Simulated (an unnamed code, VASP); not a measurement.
# NiH2O2: VASP beside the unnamed code

One calculation is typed for both programs; each brings its own data sets. How far apart do they land? The structure shown is the start of the unnamed-code relaxation below; VASP solves that cell, so the two are compared at the walk's first step.

Main program and level: unnamed code; plane waves, with VASP 6.6.1 beside it; revPBE.

### Step 1. The structure

The cell holds 5 atoms: 1 Ni, 2 O and 2 H. Cell: a = 3.004 Å, b = 3.004 Å, c = 31.391 Å, α = 90.0°, β = 90.0°, γ = 60.0°. Vacuum lies along c. The height across the vacuum is the one that the program set for its solve, not the one typed.

### Step 2. The unnamed code: relaxation, revPBE

The unnamed code runs on its default PAW (the set named soft_2) files.

The two programs are compared at the cell with which this relaxation starts, whose forces are those of its first step.

File input.yaml:

```yaml
crystal:
  lattice:
    - [3.0042256717, -1.0e-09, 0.0]
    - [1.50211284, 2.601735748, 0.0]
    - [0.0, 0.0, 19.9770838]
  atoms:
    - { symbol: Ni, position: [0.3333333333, 0.3333333333, 0.5], spin: 1.0 }
    - { symbol: O, position: [3.33333e-05, 3.33333e-05, 0.54992885] }
    - { symbol: O, position: [0.6666333333, 0.6666333333, 0.45007115] }
    - { symbol: H, position: [0.9717333333, 0.9717333333, 0.59499494] }
    - { symbol: H, position: [0.6949333333, 0.6949333333, 0.40500506] }
  periodic: [true, true, false]
magnetization:
  spin_polarized: true
kpoints:
  mp_grid: { grid: [9, 9, 1] }
scf:
  occupations: { method: fermi_dirac, width: 0.05 }
hamiltonian:
  xc: revpbe
output:
  forces: true
  stress: true
relax:
  f_tol: 0.02
  max_steps: 50
  cell: {}
```

Started as:

```
> dft run input.yaml --threads 1 --pin off --max-ram 4096MiB --backend cpu --events-out ev --progress --plain --runs-dir out
```

Numbers of over 12 decimals in the logs are rounded to 6 here.

Output:

```text
Warning: crystal.periodic: the lattice vector that does not repeat stood 0.000° off the slab's normal, 19.977 Å along it as the deck builds it. The run solves the slab on a vector along the normal, 31.391 Å long, with every atom where it was (on the deck's vector they left 16.18 Å outside them, and the widest stretch free of ions among them is 1.00 Å). A fractional position that the run reports is one of the run's ce [...]
crystal.periodic: the lattice vector that does not repeat stood 0.000° off the slab's normal, 19.977 Å along it as the deck builds it. The run solves the slab on a vector along the normal, 31.391 Å long, with every atom where it was (on the deck's vector they left 16.18 Å outside them, and the widest stretch free of ions among them is 1.00 Å). A fractional position that the run reports is one of the run's cell, which [...]
Engine: dft, aarch64-unknown-linux-gnu
Pseudopotentials: kind: paw
Pseudopotential: Ni, paw, valence charge 18, recommended cutoff 420 eV (normal), Ni.paw
Pseudopotential: O, paw, valence charge 6, recommended cutoff 420 eV (normal), O.paw
Pseudopotential: H, paw, valence charge 1, recommended cutoff 420 eV (normal), H.paw
Functional definition: revPBE
  parameter kappa = 1.245
  parameter beta = 0.066725
  exchange = pbe_x(kappa = kappa, mu = beta*pi^2/3)
  correlation = pbe_c(beta = beta)
Crystal: 5 atoms, lattice volume = 245.357 Å³
Basis set: ecut = 420 eV, 4641 PW (Γ), exchange–correlation on 48×48×432 points (8 copies of the dense FFT grid, shifted against one another)
Bands: 22, of which v1, the nominal top of the filled ones, is band 16 counted from 1 (15 counted from 0)
Symmetry: 4 space group operations
Space group: C2/m (ITA 12), of the structure as read, at distance tolerance 6.3e-5 Å
Magnetic group: BNS 12.58 (UNI 65), of the structure as read, at distance tolerance 6.3e-5 Å
k-points: 25 of 81
Non-local potential: Ni, projectors of the file, l = 0: 3, l = 1: 2, l = 2: 3, l = 3: 1
Non-local potential: O, projectors of the file, l = 0: 2, l = 1: 2, l = 2: 1
Non-local potential: H, projectors of the file, l = 0: 2, l = 1: 1
PAW form: soft (Blöchl's): semilocal exchange-correlation on the pseudo side does not see the compensation charge
PAW frozen core: Ni, regenerated for the run's functional, and the local potential with it (the file was generated under x = pbe(κ = 0.804, μ = 0.219515), c = pbe(β = 0.066725))
[...]
Crystal: 5 atoms, lattice volume = 277.685 Å³
iter 1 solved again at ethr=9.81e-8 eV; its pass at ethr=3.10e-3 eV (dr2=3.14e-5 eV) is discarded
SCF iter   1: F=—  HF=-7011.833100 eV  |F-HF|=—  |Δ(HF+E_count)|=         —  Δρ=9.09e-5 (↑9.09e-5 ↓6.79e-5)  dr2=3.51e-5  dr2_m=1.60e-6  M=2.000 μB ∫|m|=2.055 μB  β_m=0.65  ethr=9.81e-8  ⟨swp⟩=2.2  Hψ=5167  notcnv=0
preconditioner: auto → Resta (q_TF=auto, 1.903 Å⁻¹)  ε∞=2.1  [insulator: Δε(μ)=1.294 eV  Ē_g=10.585 eV  σ=0.050 eV  W_gap=1.00  n_scr=18 (ndim 8)  ℏωp=10.9 eV  f_vac=0.820  D(μ)=0.00/eV (n_scr^D=0)  ε∞_Penn≈2.1  vacuum switching on, ρ_ref=8.1e-3 e/Å³]
spin=Collinear: Resta preconditioning applied to the charge; magnetization (m = ρ↑ − ρ↓) channel mixes plain (no charge-response kernel on spin).
SCF iter   2: F=—  HF=-7011.833100 eV  |F-HF|=—  |Δ(HF+E_count)|=   6.39e-7  Δρ=2.14e-5 (↑2.14e-5 ↓2.02e-5)  dr2=8.13e-7  dr2_m=2.79e-7  M=2.000 μB ∫|m|=2.055 μB  β_m=0.51  ethr=9.81e-8  ⟨swp⟩=2.1  Hψ=1665  notcnv=0
SCF iter   3: F=—  HF=-7011.833101 eV  |F-HF|=—  |Δ(HF+E_count)|=   1.40e-6  Δρ=1.07e-5 (↑9.29e-6 ↓1.07e-5)  dr2=2.74e-7  dr2_m=8.95e-8  M=2.000 μB ∫|m|=2.055 μB  β_m=0.74  ethr=2.54e-9  ⟨swp⟩=2.1  Hψ=1583  notcnv=0
SCF iter   4: F=—  HF=-7011.833102 eV  |F-HF|=—  |Δ(HF+E_count)|=   8.65e-7  Δρ=7.51e-6 (↑7.51e-6 ↓3.82e-6)  dr2=1.59e-7  dr2_m=1.74e-8  M=2.000 μB ∫|m|=2.056 μB  β_m=0.64  ethr=8.57e-10  ⟨swp⟩=2.3  Hψ=1892  notcnv=0
iter 5 did not close the SCF: its close was put off for a magnetic moment that had not settled (scf_convergence_deferred on its scf_iter line)
SCF iter   5: F=-7011.833102 eV  HF=-7011.833102 eV  |F-HF|=1.06e-7  |Δ(HF+E_count)|=   4.23e-8  Δρ=8.20e-6 (↑1.30e-6 ↓8.20e-6)  dr2=1.70e-7  dr2_m=4.35e-8  M=2.000 μB ∫|m|=2.056 μB  β_m=0.82  ethr=4.98e-10  ⟨swp⟩=3.0  Hψ=4713  notcnv=0
SCF iter   6: F=-7011.833102 eV  HF=-7011.833102 eV  |F-HF|=3.09e-8  |Δ(HF+E_count)|=   1.93e-8  Δρ=2.60e-6 (↑2.18e-6 ↓2.60e-6)  dr2=3.50e-8  dr2_m=2.98e-9  M=2.000 μB ∫|m|=2.056 μB  ethr=4.98e-10  ⟨swp⟩=2.9  Hψ=4219  notcnv=0
SCF 10 converged in 6 iterations: F = -7011.833102 eV  dr2 = 3.50e-8
relax step  10: F+E_penalty+E_count = -7011.83310193 eV  Δ(F+E_penalty+E_count) = -8.170e-5 eV  max|allowed force component| = 8.401e-4 eV/Å  Δτ_max = 0.0013 Å  P = -0.000 N/m  Ω = 277.685 Å³  energy of the carried Pulay correction = -4.071e-3 eV  fix = [c, alpha, beta]  reactions: c -0.000 N/m; alpha -0.000, beta -0.000 N/m/rad  (6 SCF iters, dr2 threshold 2.12e-7 eV, accepted)
iter 1 solved again at ethr=3.73e-7 eV; its pass at ethr=3.10e-3 eV (dr2=1.20e-4 eV) is discarded
SCF iter   1: F=—  HF=-7011.825399 eV  |F-HF|=—  |Δ(HF+E_count)|=         —  Δρ=1.67e-4 (↑8.94e-5 ↓1.67e-4)  dr2=6.47e-6  dr2_m=1.40e-5  M=2.000 μB ∫|m|=2.054 μB  β_m=0.65  ethr=3.73e-7  ⟨swp⟩=4.1  Hψ=9492  notcnv=0
preconditioner: auto → Resta (q_TF=auto, 1.903 Å⁻¹)  ε∞=2.1  [insulator: Δε(μ)=1.250 eV  Ē_g=10.375 eV  σ=0.050 eV  W_gap=1.00  n_scr=18 (ndim 8)  ℏωp=10.9 eV  f_vac=0.820  D(μ)=0.00/eV (n_scr^D=0)  ε∞_Penn≈2.1  vacuum switching on, ρ_ref=7.8e-3 e/Å³]
spin=Collinear: Resta preconditioning applied to the charge; magnetization (m = ρ↑ − ρ↓) channel mixes plain (no charge-response kernel on spin).
[...]
SCF iter   3: F=—  HF=-7011.836846 eV  |F-HF|=—  |Δ(HF+E_count)|=   2.35e-3  Δρ=1.97e-5 (↑1.17e-5 ↓1.97e-5)  dr2=1.13e-6  dr2_m=1.17e-7  M=2.000 μB ∫|m|=2.054 μB  β_m=0.55  ethr=6.17e-9  ⟨swp⟩=3.1  Hψ=2475  notcnv=0
SCF iter   4: F=—  HF=-7011.837045 eV  |F-HF|=—  |Δ(HF+E_count)|=   2.00e-4  Δρ=6.46e-6 (↑6.46e-6 ↓6.21e-6)  dr2=1.75e-7  dr2_m=2.59e-8  M=2.000 μB ∫|m|=2.054 μB  β_m=0.61  ethr=3.54e-9  ⟨swp⟩=2.1  Hψ=1909  notcnv=0
SCF iter   5: F=—  HF=-7011.837109 eV  |F-HF|=—  |Δ(HF+E_count)|=   6.40e-5  Δρ=2.90e-6 (↑1.12e-6 ↓2.90e-6)  dr2=2.02e-8  dr2_m=5.59e-9  M=2.000 μB ∫|m|=2.054 μB  β_m=0.68  ethr=5.46e-10  ⟨swp⟩=2.5  Hψ=1890  notcnv=0
SCF iter   6: F=—  HF=-7011.837120 eV  |F-HF|=—  |Δ(HF+E_count)|=   1.08e-5  Δρ=1.27e-6 (↑8.87e-7 ↓1.27e-6)  dr2=5.03e-9  dr2_m=1.41e-9  M=2.000 μB ∫|m|=2.054 μB  β_m=0.71  ethr=6.32e-11  ⟨swp⟩=2.6  Hψ=1766  notcnv=0
SCF iter   7: F=—  HF=-7011.837122 eV  |F-HF|=—  |Δ(HF+E_count)|=   1.40e-6  Δρ=5.24e-7 (↑2.11e-7 ↓5.24e-7)  dr2=4.48e-10  dr2_m=2.85e-10  M=2.000 μB ∫|m|=2.054 μB  β_m=0.78  ethr=1.57e-11  ⟨swp⟩=3.1  Hψ=2246  notcnv=0
SCF iter   8: F=—  HF=-7011.837192 eV  |F-HF|=—  |Δ(HF+E_count)|=   7.05e-5  Δρ=3.46e-7 (↑3.36e-7 ↓3.46e-7)  dr2=3.12e-10  dr2_m=2.00e-10  M=2.000 μB ∫|m|=2.054 μB  β_m=0.89  ethr=1.40e-12  ⟨swp⟩=4.2  Hψ=3202  notcnv=0  defer=5
SCF iter   9: F=—  HF=-7011.837192 eV  |F-HF|=—  |Δ(HF+E_count)|=   9.82e-9  Δρ=1.88e-7 (↑1.77e-7 ↓1.88e-7)  dr2=8.84e-11  dr2_m=5.90e-11  M=2.000 μB ∫|m|=2.054 μB  β_m=0.95  ethr=1.00e-12  ⟨swp⟩=2.0  Hψ=1693  notcnv=0  defer=5
iter 10 met the thresholds in force, and the SCF goes on: an eigenvalue changes by 0.19 meV, over its tolerance of 0.05 meV (output.eigenvalues, Limitations)
SCF iter  10: F=-7011.837192 eV  HF=-7011.837192 eV  |F-HF|=3.55e-11  |Δ(HF+E_count)|=   4.00e-9  Δρ=4.78e-8 (↑3.35e-8 ↓4.78e-8)  dr2=4.33e-12  dr2_m=2.96e-12  M=2.000 μB ∫|m|=2.054 μB  β_m=0.97  ethr=1.00e-12  ⟨swp⟩=5.1  Hψ=5545  notcnv=0
SCF iter  11: F=-7011.837192 eV  HF=-7011.837192 eV  |F-HF|=1.10e-10  |Δ(HF+E_count)|=  1.62e-10  Δρ=6.04e-9 (↑6.04e-9 ↓5.60e-9)  dr2=1.73e-13  dr2_m=4.71e-14  M=2.000 μB ∫|m|=2.054 μB  ethr=1.00e-12  ⟨swp⟩=4.9  Hψ=4988  notcnv=0
SCF 11 converged in 11 iterations: F = -7011.837192 eV  dr2 = 1.73e-13
relax step  11: F+E_penalty+E_count = -7011.83719208 eV  Δ(F+E_penalty+E_count) = -4.090e-3 eV  max|allowed force component| = 1.688e-3 eV/Å  Δτ_max = 0.0000 Å  P = +0.015 N/m  Ω = 277.685 Å³  fix = [c, alpha, beta]  reactions: c +0.000 N/m; alpha +0.000, beta +0.000 N/m/rad  stress off target by 1.62e-2 N/m on what of the cell is left free  SCF on the basis re-selected at this cell (its energy is not comparable with the rows above)  (11 SCF iters)
basis re-selected at this cell: Δ(F+E_penalty+E_count) = -4.090e-3 eV, ΔP = +0.015 N/m vs the last step (what re-selecting the basis moved, of the pressure what is left beyond the Pulay correction that the steps carried, after the strain that the cell walked since its last selection, with what the two solves' SCF thresholds leave and, on support functions, any second-order correction that the steps lacked; it is no m [...]
SCF converged after 11 iterations
an eigenvalue changed by more than its tolerance at an iteration that met the thresholds in force, so the SCF went on 1 time: the last check found none over its tolerance
Magnetization: 2.0000 μB (17.0000 up, 15.0000 down)
Absolute magnetization: 2.0529 μB (∫|ρ↑−ρ↓|, with the PAW one-centre terms)
Spin contamination: 0.0024 ħ² per cell (⟨S²⟩ above its minimum at these occupations)
Per-site moments (μB) at R_I (Å): [(1.611569, 0.866151), (0.070075, 0.399277), (0.070075, 0.399277), (0.00122326, 0.399277), (0.00122326, 0.399277)]
Free energy (F): -7011.837192 eV
Harris-Foulkes:  -7011.837192 eV  (|F-HF|=1.10e-10)
Internal energy: -7011.837192 eV  (E = F + TS)
E sigma→0 (E₀):  -7011.837192 eV
Entropy (-TS):   -0.000000 eV (-0.000 meV/atom)
Fermi energy:    -1.950964 eV
--- Per-component energies (eV) ---
  E_band       = -816.026026
  E_kinetic    = 652.695827
  E_local      = -76905.452205  (includes V_loc(G=0)·N_el)
  E_nonlocal   = 741.888549
  E_hartree    = 37806.309846
  E_xc         = -246.829874
  E_vxc        = -315.239532  (∫ρ·V_xc dr)
  E_paw        = -1956.828217  (= ΣΔE_a)
  E_vpaw       = -602.541047  (= ΣTr[D̂ρ^β])
  E_aug_tail   = 0.002761  (compensation charges beyond the density's cutoff)
  E_ewald      = 32896.438551
  E_core_change = -0.062429  (= ΣΔE_core)
  E_smearing   = -0.000000  (= −TS)
  E_closure    = -0.000000  (closes the sum)
  Σ components = -7011.837192   (vs F -7011.837192, Δ=0.00e0)
--- Forces (eV/Å), atoms counted from 1 ---
  atom   1  Ni     0.00000000     0.00000000     0.00000000
  atom   2  O      0.00004644     0.00002681     0.00137769
  atom   3  O     -0.00004644    -0.00002681    -0.00137769
  atom   4  H     -0.00001633    -0.00000943    -0.00168782
  atom   5  H      0.00001633     0.00000943     0.00168782
  max |Σ_I F_I| component: 2.17e-19 eV/Å
--- 2D stress c σ (N/m, compression-positive) ---
        0.013722      -0.001447       0.000000
       -0.001447       0.015393       0.000000
        0.000000       0.000000       0.000000
  P = ½ c Tr σ = 0.0146 N/m
--- Relaxed structure (9 steps of the walk, 9 accepted, 2 SCFs on fresh bases) ---
  F+E_penalty+E_count = -7011.83719208 eV   max|allowed force component| = 1.688e-3 eV/Å   (the final SCF, on the basis selected at the relaxed cell)
  cell:  # Å, volume = 277.6846 Å³
    - [3.196076, 0.000106329, 0]
    - [1.598130, 2.767830, 0]
    - [0, 0, 31.390888]
  atoms:
    - { symbol: Ni, position: [0.333333, 0.3333333333, 0.318199] }
    - { symbol: O, position: [2.6703877208112325e-6, 2.6703877208108403e-6, 0.350123] }
    - { symbol: O, position: [0.666664, 0.666664, 0.286275] }
    - { symbol: H, position: [0.999997, 0.999997, 0.380958] }
    - { symbol: H, position: [0.666670, 0.666670, 0.255439] }
```

Wall time 2.9 min (1 thread of Arm Neoverse V2, shared host); peak memory 0.66 GiB.

The column dr2 measures how far the density is from self-consistency, as an energy; F and HF (Harris–Foulkes) agree once it is small.

(Continued in part 2 of 2.)

[Lines on the potential files, build, host, timing and source positions are cut from VASP's logs without a mark.]

[Logs are printed without paths, hosts, clocks, repeated set-up lines and the standing remarks that a program may print on its own settings, such as how far it seeks lower states.]

[Hosts, paths, dates, database ids (printed as entryN), source tags and the programs' standing remarks are cut or masked in the printed files.]

[VASP runs that did not converge can be left out without a line of their own.]
